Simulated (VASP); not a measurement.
# ScPd (Pm-3m) in VASP: a series of runs

Runs on ScPd. Level: PBEsol. Tasks: relaxation of the atoms.

Program: VASP 6.6.1. These are calculated values, not measurements. Logs are shortened: lines on timing, memory, paths and dates and some standing lists are left out, and cuts for length are marked.

## (1) The cell of the first run

Symmetry: Pm-3m, No. 221, cubic system. The conventional cell has a = 2.998 Å, b = 2.998 Å, c = 2.998 Å, α = 90.00°, β = 90.00°, γ = 90.00°. Within 3.4 Å of Sc (site symmetry m-3m) lie 8 Pd at 2.60 Å and 6 Sc at 3.00 Å. Within 3.4 Å of Pd (site symmetry m-3m) lie 8 Sc at 2.60 Å and 6 Pd at 3.00 Å.

## (2) Relaxation of the atoms, PBEsol

The input, INCAR:

```
SYSTEM = ScPd
ALGO = Normal
EDIFF = 1E-6
EDIFFG = -0.01
ENCUT = 520
GGA = PS
IBRION = 2
ISIF = 2
ISMEAR = -1
LASPH = .True.
LCHARG = .False.
LREAL = .False.
LWAVE = .False.
NELM = 60
NSW = 50
PREC = Accurate
SIGMA = 0.05
```

The input, KPOINTS:

```
k-points
0
Gamma
  11 11 11
  0 0 0
```

The input, POSCAR:

```
ScPd
1.0
    2.9977640795      0.0000000000      0.0000000000
    0.0000000000      2.9977640795      0.0000000000
    0.0000000000      0.0000000000      2.9977640795
Sc Pd
1 1
Direct
    0.5000000000      0.5000000000      0.5000000000
    0.0000000000      0.0000000000      0.0000000000
```

Potentials or basis: VASP PAW PBE potentials, release 64 (Sc_sv, Pd).

Launch:

```sh
$ cat potpaw_PBE.64/Sc_sv/POTCAR potpaw_PBE.64/Pd/POTCAR > POTCAR
$ mpirun -np 1 vasp_std > vasp.out
```

OUTCAR:

```text
SYSTEM = ScPd
   EDIFF = 1E-6
   EDIFFG = -0.01
   ENCUT = 520
   GGA = PS
   IBRION = 2
   ISIF = 2
   ISMEAR = -1
   LASPH = .True.
   LREAL = .False.
   NELM = 60
   NSW = 50
   PREC = Accurate

 ion  position               nearest neighbor table
   1  0.500  0.500  0.500-   2 2.60   2 2.60   2 2.60   2 2.60   2 2.60   2 2.60   2 2.60   2 2.60

   2  0.000  0.000  0.000-   1 2.60   1 2.60   1 2.60   1 2.60   1 2.60   1 2.60   1 2.60   1 2.60

  LATTYP: Found a simple cubic cell.
 ALAT       =     2.9977640795

  Lattice vectors:

 A1 = (   2.9977640795,   0.0000000000,   0.0000000000)
 A2 = (   0.0000000000,   2.9977640795,   0.0000000000)
 A3 = (   0.0000000000,   0.0000000000,   2.9977640795)

Analysis of symmetry for initial positions (statically):
=====================================================================
 Subroutine PRICEL returns:
 Original cell was already a primitive cell.

 Routine SETGRP: Setting up the symmetry group for a
 simple cubic supercell.

 Subroutine GETGRP returns: Found 48 space group operations
 (whereof 48 operations were pure point group operations)
 out of a pool of 48 trial point group operations.

The static configuration has the point symmetry O_h .

Analysis of symmetry for dynamics (positions and initial velocities):
=====================================================================
 Subroutine PRICEL returns:
 Original cell was already a primitive cell.

 Routine SETGRP: Setting up the symmetry group for a
 simple cubic supercell.

 Subroutine GETGRP returns: Found 48 space group operations
 (whereof 48 operations were pure point group operations)
 out of a pool of 48 trial point group operations.

The dynamic configuration has the point symmetry O_h .

 Subroutine INISYM returns: Found 48 space group operations
 (whereof 48 operations are pure point group operations),
 and found     1 'primitive' translations

----------------------------------------------------------------------------------------

                                     Primitive cell

  volume of cell :      26.9397

  direct lattice vectors                    reciprocal lattice vectors
     2.997764080  0.000000000  0.000000000     0.333581954  0.000000000  0.000000000
     0.000000000  2.997764080  0.000000000     0.000000000  0.333581954  0.000000000
     0.000000000  0.000000000  2.997764080     0.000000000  0.000000000  0.333581954

  length of vectors
     2.997764080  2.997764080  2.997764080     0.333581954  0.333581954  0.333581954

  position of ions in fractional coordinates (direct lattice)
     0.500000000  0.500000000  0.500000000
     0.000000000  0.000000000  0.000000000

  ion indices of the primitive-cell ions
   primitive index   ion index
                 1           1
                 2           2

----------------------------------------------------------------------------------------

 KPOINTS: k-points

Automatic generation of k-mesh.
 Grid dimensions read from file:
 generate k-points for:   11   11   11

 Generating k-lattice:

  Cartesian coordinates                     Fractional coordinates (reciprocal lattice)
     0.030325632  0.000000000  0.000000000     0.090909091  0.000000000  0.000000000
     0.000000000  0.030325632  0.000000000     0.000000000  0.090909091  0.000000000
     0.000000000  0.000000000  0.030325632     0.000000000  0.000000000  0.090909091

  Length of vectors
     0.030325632  0.030325632  0.030325632

  Shift w.r.t. Gamma in fractional coordinates (k-lattice)
     0.000000000  0.000000000  0.000000000

 Subroutine IBZKPT returns following result:
 ===========================================

 Found     56 irreducible k-points:

 Following reciprocal coordinates:
            Coordinates               Weight
  0.000000  0.000000  0.000000      1.000000
  0.090909  0.000000  0.000000      6.000000
  0.181818  0.000000  0.000000      6.000000
  0.272727  0.000000  0.000000      6.000000
  0.363636  0.000000  0.000000      6.000000
  0.454545  0.000000  0.000000      6.000000
[... 16 lines left out ...]
  0.181818  0.090909  0.090909     24.000000
  0.272727  0.090909  0.090909     24.000000
 [... further k-points ...]
   k-points           NKPTS =     56   k-points in BZ     NKDIM =     56   number of bands    NBANDS=     14
   number of dos      NEDOS =    301   number of ions     NIONS =      2
   total plane-waves  NPLWV =  13824
   dimension x,y,z NGX =    24 NGY =   24 NGZ =   24
   dimension x,y,z NGXF=    48 NGYF=   48 NGZF=   48
   ions per type =               1   1
   NGX,Y,Z   is equivalent  to a cutoff of  13.31, 13.31, 13.31 a.u.
   NGXF,Y,Z  is equivalent  to a cutoff of  26.62, 26.62, 26.62 a.u.
 SYSTEM =  ScPd
   PREC   = accura    normal or accurate (medium, high low for compatibility)
   ISTART =      0    job   : 0-new  1-cont  2-samecut
   ICHARG =      2    charge: 1-file 2-atom 10-const
   ISPIN  =      1    spin polarized calculation?
   LNONCOLLINEAR =      F non collinear calculations
   LSORBIT =      F    spin-orbit coupling
   LASPH  =      T    aspherical Exc in radial PAW
   ENCUT  =  520.0 eV  38.22 Ry    6.18 a.u.   5.57  5.57  5.57*2*pi/ulx,y,z
   NELM   =     60;   NELMIN=  2; NELMDL= -5     # of ELM steps
   EDIFF  = 0.1E-05   stopping-criterion for ELM
   LREAL  =      F    real-space projection
   EDIFFG = -.1E-01   stopping-criterion for IOM
   NSW    =     50    number of steps for IOM
   IBRION =      2    ionic relax: 0-MD 1-quasi-New 2-CG
   NFREE  =      1    steps in history (QN), initial steepest desc. (CG)
   ISIF   =      2    stress and relaxation
   ISYM   =      2    0-nonsym 1-usesym 2-fastsym
   POTIM  = 0.5000    time-step for ionic-motion
   TEBEG  =    0.0;   TEEND  =   0.0 temperature during run
   PSTRESS=    0.0 pullay stress
   NELECT =      21.0000    total number of electrons
   NUPDOWN=      -1.0000    fix difference up-down
   EMIN   =  10.00;   EMAX   =-10.00  energy-range for DOS
   EFERMI =   0.00;   METHOD = LEGACY
   ISMEAR =    -1;   SIGMA  =   0.05  broadening in eV -4-tet -1-fermi 0-gaus
   EFERMI_NEDOS =   21; number of points for ismear=-14 and -15
   IALGO  =     38    algorithm
   IMIX   =      4    mixing-type and parameters
     AMIX     =   0.40;   BMIX     =  1.00
     AMIX_MAG =   1.60;   BMIX_MAG =  1.00
  volume/ion in A,a.u.               =      13.47        90.90
  Fermi-wavevector in a.u.,A,eV,Ry     =   1.506667  2.847187 30.885825  2.270044
  Thomas-Fermi vector in A             =   2.617354
   LORBIT       =      0    0 simple, 1 ext, 2 COOP (PROOUT), +10 PAW based schemes
   GGA     = PS    functional components
   LHFCALC =     F    Hartree Fock is set to
   AEXX    =    0.0000 exact exchange contribution
   IVDW    =     0    specifies the selected vdW correction
   LEPSILON=     F    determine dielectric tensor
   LRPA    =     F    only Hartree local field effects (RPA)
 conjugate gradient relaxation of ions
 non-spin polarized calculation
  energy-cutoff  :      520.00
  volume of cell :       26.94
 maximum number of plane-waves:       739
 NGX is ok and might be reduce to    24
   NGX = 11   NGY = 11   NGZ = 11

 number of electron      21.0000002 magnetization

 Free energy of the ion-electron system (eV)
  ---------------------------------------------------
  ext. energy  EPLUGINS =         0.00000000
  ---------------------------------------------------
  free energy    TOTEN  =       -13.26253378 eV

  energy without entropy =      -13.25522833  energy(sigma->0) =      -13.25888105

 E-fermi :  10.7974     XC(G=0): -13.3780

 val. band max:       10.7588211168   @ k =   0.3636   0.0909   0.0000
 cond. band min:      10.8134949871   @ k =   0.4545   0.4545   0.1818
 fundamental gap:      0.0546738703
 Fermi energy:        10.7973528103

 k-point     1 :       0.0000    0.0000    0.0000
  band No.  band energies     occupation
      1     -38.2257      2.00000
      2     -16.7968      2.00000
      3     -16.7968      2.00000
      4     -16.7968      2.00000
      5       2.7713      2.00000
      6       4.0432      2.00000
      7       4.0432      2.00000
      8       6.9304      2.00000
      9       6.9304      2.00000
     10       6.9304      2.00000
     11      12.1809      0.00000
     12      12.1809      0.00000
     13      15.1872      0.00000
     14      15.1872      0.00000

 k-point     2 :       0.0909    0.0000    0.0000
  band No.  band energies     occupation
      1     -38.2199      2.00000
      2     -16.8468      2.00000
      3     -16.7951      2.00000
      4     -16.7951      2.00000
      5       2.9611      2.00000
      6       4.1106      2.00000
      7       4.1772      2.00000
      8       6.9008      2.00000
      9       6.9008      2.00000
     10       6.9624      2.00000
     11      12.0340      0.00000
     12      12.2305      0.00000
     13      14.7944      0.00000
     14      14.7944      0.00000

 k-point     3 :       0.1818    0.0000    0.0000
  band No.  band energies     occupation
      1     -38.2045      2.00000
      2     -16.9788      2.00000
      3     -16.7903      2.00000
      4     -16.7903      2.00000
      5       3.4945      2.00000
      6       4.3021      2.00000
      7       4.5610      2.00000
      8       6.8249      2.00000
      9       6.8249      2.00000
     10       7.0505      2.00000
     11      11.6333      0.00000
     12      12.3114      0.00000
     13      13.9803      0.00000
     14      13.9803      0.00000
[... 324 lines left out ...]
 k-point    23 :       0.1818    0.0909    0.0909
  band No.  band energies     occupation
      1     -38.1939      2.00000
      2     -16.9718      2.00000
      3     -16.8366      2.00000
      4     -16.8296      2.00000
      5       3.8073      2.00000
      6       4.5084      2.00000
      7       4.7171      2.00000
      8       6.6785      2.00000
      9       6.7014      2.00000
     10       7.1076      2.00000
     11      11.7842      0.00000
     12      12.2204      0.00000
     13      13.2787      0.00000
     14      13.9268      0.00000

 k-point    24 :       0.2727    0.0909    0.0909
  band No.  band energies     occupation
      1     -38.1744      2.00000
      2     -17.1349      2.00000
      3     -16.8248      2.00000
      4     -16.8233      2.00000
      5       4.4449      2.00000
      6       4.7544      2.00000
      7       5.3002      2.00000
      8       6.5863      2.00000
      9       6.6364      2.00000
     10       7.1085      2.00000
     11      11.3682      0.00002
     12      12.0767      0.00000
     13      12.9632      0.00000
     14      13.1206      0.00000

 [... further k-points ...]

------------------------ aborting loop because EDIFF is reached ----------------------------------------

  FORCE on cell =-STRESS in cart. coord.  units (eV):
  Direction    XX          YY          ZZ          XY          YZ          ZX
  --------------------------------------------------------------------------------------
  -------------------------------------------------------------------------------------
  Total        9.2903293      9.2903293      9.2903293     -0.0000000     -0.0000000     -0.0000000
  in kB      552.5216987    552.5216987    552.5216987     -0.0000000     -0.0000000     -0.0000000
  external PRESSURE =     552.5216987 kB  Pullay stress =       0.0000000 kB

 VOLUME and BASIS-vectors are now :
 -----------------------------------------------------------------------------
  energy-cutoff  :      520.00
  volume of cell :       26.94
      direct lattice vectors                 reciprocal lattice vectors
     2.997764080  0.000000000  0.000000000     0.333581954  0.000000000  0.000000000
     0.000000000  2.997764080  0.000000000     0.000000000  0.333581954  0.000000000
     0.000000000  0.000000000  2.997764080     0.000000000  0.000000000  0.333581954

 POSITION                                       TOTAL-FORCE (eV/Angst)
 -----------------------------------------------------------------------------------
      1.49888      1.49888      1.49888         0.000000      0.000000      0.000000
      0.00000      0.00000      0.00000         0.000000      0.000000      0.000000
 -----------------------------------------------------------------------------------
    total drift:                                0.000000      0.000000     -0.000000

  FREE ENERGIE OF THE ION-ELECTRON SYSTEM (eV)
  ---------------------------------------------------
  free  energy   TOTEN  =       -13.2625337780 eV

  energy  without entropy=      -13.2552283314  energy(sigma->0) =      -13.25888105

 reached required accuracy - stopping structural energy minimisation
```

Run time: 8.3 s. Hardware: 1 thread of AMD EPYC 9R45 (Zen 5), shared host; peak memory 0.12 GiB.

Results:

* Free energy: -13.2625 eV
* Pressure after relaxing: 55.3 GPa
* Band gap on the k mesh: zero (an odd number of electrons rules out a gap without spin polarisation)

Final structure:
```yaml
crystal:
  lattice:
    - [2.99776, 0.00000, 0.00000]
    - [0.00000, 2.99776, 0.00000]
    - [0.00000, 0.00000, 2.99776]
  atoms:
    - { symbol: Sc, position: [0.50000, 0.50000, 0.50000] }
    - { symbol: Pd, position: [0.00000, 0.00000, 0.00000] }
```

Caveat: the relaxation stopped at its first step, so nothing moved; the PAW data sets were made with another functional, which shifts forces and pressure a little.

## (3) Relaxation of the atoms, PBEsol

This run uses another cell than the first one, of 17.96 Å³/atom.

The input, INCAR:

```
SYSTEM = ScPd
  ALGO = Normal
  EDIFF = 1E-6
  EDIFFG = -0.01
  ENCUT = 520
  GGA = PS
  IBRION = 2
  ISIF = 2
  ISMEAR = -1
  LASPH = .TRUE.
  LCHARG = .FALSE.
  LREAL = .FALSE.
  LWAVE = .FALSE.
  NELM = 80
  NSW = 50
  PREC = Accurate
  SIGMA = 0.05
```

The input, KPOINTS:

```
k-points
0
G
  11 11 11
  0 0 0
```

The input, POSCAR:

```
ScPd
1.0
    3.2994663000      0.0000000000      0.0000000000
    0.0000000000      3.2994663000      0.0000000000
    0.0000000000      0.0000000000      3.2994663000
Sc Pd
1 1
Direct
    0.5000000000      0.5000000000      0.5000000000
    0.0000000000      0.0000000000      0.0000000000
```

Potentials or basis: VASP PAW PBE potentials, release 64 (Sc_sv, Pd).

Launch:

```sh
$ cat potpaw_PBE.64/Sc_sv/POTCAR potpaw_PBE.64/Pd/POTCAR > POTCAR
$ mpirun -np 1 vasp_std > vasp.out
```

Wall time 14 s (1 thread of AMD EPYC 9R45 (Zen 5), shared host); peak memory 0.15 GiB.

The run converged. Its results:

* Free energy: -14.3499 eV
* Pressure after relaxing: -3.5 GPa
* Band gap on the k mesh: zero (an odd number of electrons rules out a gap without spin polarisation)

Final structure:
```
Sc Pd
1.0
     3.29947    0.00000    0.00000
     0.00000    3.29947    0.00000
     0.00000    0.00000    3.29947
Sc Pd
1 1
Direct
  0.50000 0.50000 0.50000
  0.00000 0.00000 0.00000
```

Levels at points of the mesh, in eV from the Fermi level:
| k point | band 8 | band 9 | band 10 | band 11 | band 12 | band 13 |
| --- | --- | --- | --- | --- | --- | --- |
| (0.00, 0.00, 0.00) | -2.88 | -2.88 | -2.88 | 1.09 | 1.09 | 3.16 |

Caveat: the relaxation stopped at its first step, so nothing moved; the PAW data sets were made with another functional, which shifts forces and pressure a little.
